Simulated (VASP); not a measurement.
TeAs, 2 atoms in the cell. It takes space group Fm-3m (No. 225, cubic). Conventional cell: a = 5.935 Å, b = 5.935 Å, c = 5.935 Å, α = 90.00°, β = 90.00°, γ = 90.00°. Around Te (site symmetry m-3m) lie 6 As at 2.97 Å. As (site symmetry m-3m) is surrounded by 6 Te at 2.97 Å. The cell comes from a database or a generator and needn't be the stable form of this composition.

| Quantity | Value |
| --- | --- |
| Program | VASP 6.6.1 |
| Task | single point |
| Functional | PBE |
| Dispersion | D3(BJ) |
| Potentials or basis | VASP PAW PBE potentials, release 64 (Te, As) |
| Cutoff | 520 eV |
| k mesh | 6 × 6 × 6 |
| Occupations | gaussian, width 0.1 eV |
| Spin | no spin polarisation |
| Dipole correction | no |
| Further INCAR settings | ALGO = Normal; EDIFF = 1e-07; NBANDS = 12 |

Potentials or basis: VASP PAW PBE potentials, release 64 (Te, As).

The run is started by

```bash
$ cat potpaw_PBE.64/Te/POTCAR potpaw_PBE.64/As/POTCAR > POTCAR
$ mpirun -np 1 vasp_std > vasp.out
```

Hardware: 1 thread of AMD EPYC 7571, with other jobs on the host.

Task: Estimate the wall time of this run.

Result: Wall time 32 s on 1 thread of AMD EPYC 7571, with other jobs on the host, peak memory 0.15 GiB. Counts: scf iterations 13, k points 16.
